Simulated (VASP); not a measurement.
# MoPd3 in VASP: reference runs

Aim: a first look at MoPd3 with PBE, on the cell as given.

All numbers are computed with VASP 6.6.1; they aren't measurements. Logs are shortened: lines on timing, memory, paths and dates and some standing lists are left out, and cuts for length are marked.

### Step 1. The cell of the first run

The cell holds a slab with vacuum, 8 atoms: a = 2.796 Å, b = 2.796 Å, c = 30.868 Å, α = 90.00°, β = 90.00°, γ = 120.00°.

### Step 2. Single point, PBE (the (0 0 1) slab of MoPd4, cut from the database cell, not relaxed)

INCAR reads:

```
SYSTEM = MoPd3
ALGO     = Normal         ! electronic algorithm
DIPOL    = 0.5 0.5 0.500
EDIFF    = 1E-7           ! SCF threshold, eV
ENCUT    = 520            ! plane-wave cutoff, eV
GGA      = PE             ! functional
IDIPOL   = 3            
ISIF     = 2              ! what is computed and relaxed
ISMEAR   = -1             ! smearing method
LASPH    = .True.         ! aspherical terms in the spheres
LCHARG   = .False.        ! write CHGCAR
LDIPOL   = .True.       
LREAL    = .False.        ! projectors in reciprocal space
LWAVE    = .False.        ! write WAVECAR
NBANDS   = 54             ! bands
NELM     = 80             ! most SCF steps
PREC     = Accurate       ! precision mode
SIGMA    = 0.05           ! smearing width, eV
```

KPOINTS reads:

```
k-points
0
Gamma
  11 11 1
  0 0 0
```

POSCAR reads:

```
MoPd3
1.0
    2.7958562758      0.0000000000      0.0000000000
   -1.3979281379      2.4212825602      0.0000000000
    0.0000000000      0.0000000000     30.8679112449
Pd Mo
6 2
Direct
    0.3333333333      0.6666666667      0.2429707647
    0.0000000000      0.0000000000      0.3870235846
    0.3333333334      0.6666666667      0.4625543181
    0.6666666667      0.3333333333      0.5374456819
    0.0000000000      0.0000000000      0.6129764154
    0.6666666667      0.3333333333      0.7570292353
    0.6666666667      0.3333333333      0.3149971747
    0.3333333334      0.6666666667      0.6850028253
```

Potentials or basis: VASP PAW PBE potentials, release 64 (Pd, Mo_sv).

Launch:

```console
> cat potpaw_PBE.64/Pd/POTCAR potpaw_PBE.64/Mo_sv/POTCAR > POTCAR
> mpirun -np 1 vasp_std > vasp.out
```

OUTCAR:

```text
SYSTEM = MoPd3
   EDIFF = 1E-7
   ENCUT = 520
   GGA = PE
   ISIF = 2
   ISMEAR = -1
   LASPH = .True.
   LREAL = .False.
   NELM = 80
   PREC = Accurate

 ion  position               nearest neighbor table
   1  0.333  0.667  0.243-   7 2.75   7 2.75   7 2.75
   2  0.000  0.000  0.387-   7 2.75   7 2.75   7 2.75   3 2.84   3 2.84   3 2.84
   3  0.333  0.667  0.463-   4 2.82   4 2.82   4 2.82   2 2.84   2 2.84   2 2.84
   4  0.667  0.333  0.537-   3 2.82   3 2.82   3 2.82   5 2.84   5 2.84   5 2.84
   5  0.000  0.000  0.613-   8 2.75   8 2.75   8 2.75   4 2.84   4 2.84   4 2.84
   6  0.667  0.333  0.757-   8 2.75   8 2.75   8 2.75
   7  0.667  0.333  0.315-   2 2.75   2 2.75   2 2.75   1 2.75   1 2.75   1 2.75
   8  0.333  0.667  0.685-   5 2.75   5 2.75   5 2.75   6 2.75   6 2.75   6 2.75

  LATTYP: Found a hexagonal cell.
 ALAT       =     2.7958562758
 C/A-ratio  =    11.0405930062

  Lattice vectors:

 A1 = (   2.7958562758,   0.0000000000,   0.0000000000)
 A2 = (  -1.3979281379,   2.4212825602,   0.0000000000)
 A3 = (   0.0000000000,   0.0000000000,  30.8679112449)

Analysis of symmetry for initial positions (statically):
=====================================================================
 Subroutine PRICEL returns:
 Original cell was already a primitive cell.

 Routine SETGRP: Setting up the symmetry group for a
 hexagonal supercell.

 Subroutine GETGRP returns: Found 12 space group operations
 (whereof 12 operations were pure point group operations)
 out of a pool of 24 trial point group operations.

The static configuration has the point symmetry D_3d.

Analysis of symmetry for dynamics (positions and initial velocities):
=====================================================================
 Subroutine PRICEL returns:
 Original cell was already a primitive cell.

 Routine SETGRP: Setting up the symmetry group for a
 hexagonal supercell.

 Subroutine GETGRP returns: Found 12 space group operations
 (whereof 12 operations were pure point group operations)
 out of a pool of 24 trial point group operations.

The dynamic configuration has the point symmetry D_3d.

 Subroutine INISYM returns: Found 12 space group operations
 (whereof 12 operations are pure point group operations),
 and found     1 'primitive' translations

----------------------------------------------------------------------------------------

                                     Primitive cell

  volume of cell :     208.9621

  direct lattice vectors                    reciprocal lattice vectors
     2.795856276  0.000000000  0.000000000     0.357672177  0.206502128  0.000000000
    -1.397928138  2.421282560  0.000000000     0.000000000  0.413004255  0.000000000
     0.000000000  0.000000000 30.867911245     0.000000000  0.000000000  0.032396102

  length of vectors
     2.795856276  2.795856276 30.867911245     0.413004255  0.413004255  0.032396102

  position of ions in fractional coordinates (direct lattice)
     0.333333333  0.666666667  0.242970765
     0.000000000  0.000000000  0.387023585
     0.333333333  0.666666667  0.462554318
     0.666666667  0.333333333  0.537445682
     0.000000000  0.000000000  0.612976415
     0.666666667  0.333333333  0.757029235
     0.666666667  0.333333333  0.314997175
     0.333333333  0.666666667  0.685002825

  ion indices of the primitive-cell ions
   primitive index   ion index
                 1           1
                 2           2
                 3           3
                 4           4
                 5           5
                 6           6
                 7           7
                 8           8

----------------------------------------------------------------------------------------

 KPOINTS: k-points

Automatic generation of k-mesh.
 Grid dimensions read from file:
 generate k-points for:   11   11    1

 Generating k-lattice:

  Cartesian coordinates                     Fractional coordinates (reciprocal lattice)
     0.032515652  0.018772921  0.000000000     0.090909091  0.000000000  0.000000000
     0.000000000  0.037545841  0.000000000     0.000000000  0.090909091  0.000000000
     0.000000000  0.000000000  0.032396102     0.000000000  0.000000000  1.000000000

  Length of vectors
     0.037545841  0.037545841  0.032396102

  Shift w.r.t. Gamma in fractional coordinates (k-lattice)
     0.000000000  0.000000000  0.000000000

 Subroutine IBZKPT returns following result:
 ===========================================

 Found     16 irreducible k-points:

 Following reciprocal coordinates:
            Coordinates               Weight
  0.000000  0.000000  0.000000      1.000000
  0.090909  0.000000  0.000000      6.000000
  0.181818  0.000000  0.000000      6.000000
  0.272727  0.000000  0.000000      6.000000
  0.363636  0.000000  0.000000      6.000000
  0.454545  0.000000  0.000000      6.000000
[... 8 lines left out ...]
  0.272727  0.272727  0.000000      6.000000
  0.363636  0.272727  0.000000      6.000000
   k-points           NKPTS =     16   k-points in BZ     NKDIM =     16   number of bands    NBANDS=     54
   number of dos      NEDOS =    301   number of ions     NIONS =      8
   total plane-waves  NPLWV = 138240
   dimension x,y,z NGX =    24 NGY =   24 NGZ =  240
   dimension x,y,z NGXF=    48 NGYF=   48 NGZF=  480
   ions per type =               6   2
   NGX,Y,Z   is equivalent  to a cutoff of  14.27, 14.27, 12.93 a.u.
   NGXF,Y,Z  is equivalent  to a cutoff of  28.54, 28.54, 25.85 a.u.
 SYSTEM =  MoPd3
   PREC   = accura    normal or accurate (medium, high low for compatibility)
   ISTART =      0    job   : 0-new  1-cont  2-samecut
   ICHARG =      2    charge: 1-file 2-atom 10-const
   ISPIN  =      1    spin polarized calculation?
   LNONCOLLINEAR =      F non collinear calculations
   LSORBIT =      F    spin-orbit coupling
   LASPH  =      T    aspherical Exc in radial PAW
   ENCUT  =  520.0 eV  38.22 Ry    6.18 a.u.   5.20  5.20 57.39*2*pi/ulx,y,z
   NELM   =     80;   NELMIN=  2; NELMDL= -5     # of ELM steps
   EDIFF  = 0.1E-06   stopping-criterion for ELM
   LREAL  =      F    real-space projection
   EDIFFG = 0.1E-05   stopping-criterion for IOM
   NSW    =      0    number of steps for IOM
   IBRION =     -1    ionic relax: 0-MD 1-quasi-New 2-CG
   NFREE  =      0    steps in history (QN), initial steepest desc. (CG)
   ISIF   =      2    stress and relaxation
   ISYM   =      2    0-nonsym 1-usesym 2-fastsym
   POTIM  = 0.5000    time-step for ionic-motion
   TEBEG  =    0.0;   TEEND  =   0.0 temperature during run
   PSTRESS=    0.0 pullay stress
   NELECT =      88.0000    total number of electrons
   NUPDOWN=      -1.0000    fix difference up-down
   EMIN   =  10.00;   EMAX   =-10.00  energy-range for DOS
   EFERMI =   0.00;   METHOD = LEGACY
   ISMEAR =    -1;   SIGMA  =   0.05  broadening in eV -4-tet -1-fermi 0-gaus
   EFERMI_NEDOS =   21; number of points for ismear=-14 and -15
   IALGO  =     38    algorithm
   IMIX   =      4    mixing-type and parameters
     AMIX     =   0.40;   BMIX     =  1.00
     AMIX_MAG =   1.60;   BMIX_MAG =  1.00
  volume/ion in A,a.u.               =      26.12       176.27
  Fermi-wavevector in a.u.,A,eV,Ry     =   1.227100  2.318882 20.487296  1.505774
  Thomas-Fermi vector in A             =   2.362076
   LORBIT       =      0    0 simple, 1 ext, 2 COOP (PROOUT), +10 PAW based schemes
   GGA     = PE    functional components
   LHFCALC =     F    Hartree Fock is set to
   AEXX    =    0.0000 exact exchange contribution
   IVDW    =     0    specifies the selected vdW correction
   LEPSILON=     F    determine dielectric tensor
   LRPA    =     F    only Hartree local field effects (RPA)
 non-spin polarized calculation
  energy-cutoff  :      520.00
  volume of cell :      208.96
 maximum number of plane-waves:      5665
 NGX is ok and might be reduce to    24
   NGX = 11   NGY = 11   NGZ =115

 dipolmoment           0.000000      0.000000     -0.000000 electrons x Angstroem

 number of electron      88.0000015 magnetization

 dipolmoment           0.000000      0.000000      0.000000 electrons x Angstroem

 Free energy of the ion-electron system (eV)
  ---------------------------------------------------
  ext. energy  EPLUGINS =         0.00000000
  ---------------------------------------------------
  free energy    TOTEN  =       -52.59078035 eV

  energy without entropy =      -52.48680934  energy(sigma->0) =      -52.53879485

 E-fermi :   4.2830     XC(G=0):  -8.2399

 val. band max:        4.2814821880   @ k =   0.3636   0.1818   0.0000
 cond. band min:       4.2887367305   @ k =   0.2727   0.0909   0.0000
 fundamental gap:      0.0072545425
 Fermi energy:         4.2830009211

 k-point     1 :       0.0000    0.0000    0.0000
  band No.  band energies     occupation
      1     -56.9234      2.00000
      2     -56.9234      2.00000
      3     -31.1220      2.00000
      4     -31.1220      2.00000
      5     -30.3290      2.00000
      6     -30.3290      2.00000
[... 46 lines left out ...]
     53       5.2745      0.00000
     54       6.4596      0.00000

 k-point     2 :       0.0909    0.0000    0.0000
  band No.  band energies     occupation
      1     -56.9102      2.00000
      2     -56.9102      2.00000
      3     -31.1088      2.00000
      4     -31.1088      2.00000
      5     -30.4200      2.00000
      6     -30.4200      2.00000
[... 46 lines left out ...]
     53       5.4036      0.00000
     54       6.4240      0.00000
[... 739 lines left out ...]
     53       9.6620      0.00000
     54      10.9968      0.00000

 k-point    16 :       0.3636    0.2727    0.0000
  band No.  band energies     occupation
      1     -56.7356      2.00000
      2     -56.7356      2.00000
      3     -31.1925      2.00000
      4     -31.1925      2.00000
      5     -30.9815      2.00000
      6     -30.9815      2.00000
[... 46 lines left out ...]
     53      10.4885      0.00000
     54      10.5791      0.00000

------------------------ aborting loop because EDIFF is reached ----------------------------------------

 vacuum level on the upper side and lower side of the slab       (xc-potential included)        -0.147        -0.147

  FORCE on cell =-STRESS in cart. coord.  units (eV):
  Direction    XX          YY          ZZ          XY          YZ          ZX
  --------------------------------------------------------------------------------------
  -------------------------------------------------------------------------------------
  Total       -1.8717872     -1.8717872     -1.4941680      0.0000000      0.0000000      0.0000000
  in kB      -14.3515730    -14.3515730    -11.4562492      0.0000000      0.0000000      0.0000000
  external PRESSURE =     -13.3864651 kB  Pullay stress =       0.0000000 kB

 VOLUME and BASIS-vectors are now :
 -----------------------------------------------------------------------------
  energy-cutoff  :      520.00
  volume of cell :      208.96
      direct lattice vectors                 reciprocal lattice vectors
     2.795856276  0.000000000  0.000000000     0.357672177  0.206502128  0.000000000
    -1.397928138  2.421282560  0.000000000     0.000000000  0.413004255  0.000000000
     0.000000000  0.000000000 30.867911245     0.000000000  0.000000000  0.032396102

 POSITION                                       TOTAL-FORCE (eV/Angst)
 -----------------------------------------------------------------------------------
     -0.00000      1.61419      7.50000        -0.000000      0.000000      0.101257
      0.00000      0.00000     11.94661         0.000000     -0.000000     -0.109303
      0.00000      1.61419     14.27809         0.000000     -0.000000     -0.031525
      1.39793      0.80709     16.58983        -0.000000      0.000000      0.031525
      0.00000      0.00000     18.92130        -0.000000      0.000000      0.109303
      1.39793      0.80709     23.36791         0.000000     -0.000000     -0.101257
      1.39793      0.80709      9.72330         0.000000      0.000000      0.058872
      0.00000      1.61419     21.14461        -0.000000     -0.000000     -0.058872
 -----------------------------------------------------------------------------------
    total drift:                               -0.000001     -0.000000      0.000000

  FREE ENERGIE OF THE ION-ELECTRON SYSTEM (eV)
  ---------------------------------------------------
  free  energy   TOTEN  =       -52.5907803502 eV

  energy  without entropy=      -52.4868093425  energy(sigma->0) =      -52.53879485

 vacuum level on the upper side and lower side of the slab         8.490         8.490
```

Run time: 5.1 min. Hardware: 1 thread of Intel Xeon 6975P-C (Granite Rapids), shared host; peak memory 0.42 GiB.

Results:

| Property | Result |
| --- | --- |
| Free energy | -52.5908 eV |
| Largest force | 0.109 eV/Å |
| Band gap on the k mesh | none (metal or under the smearing width) |

Forces on the atoms (eV/Å):
```
Pd   0.000  0.000  0.101
Pd   0.000  0.000 -0.109
Pd   0.000  0.000 -0.032
Pd   0.000  0.000  0.032
Pd   0.000  0.000  0.109
Pd   0.000  0.000 -0.101
Mo   0.000  0.000  0.059
Mo   0.000  0.000 -0.059
```
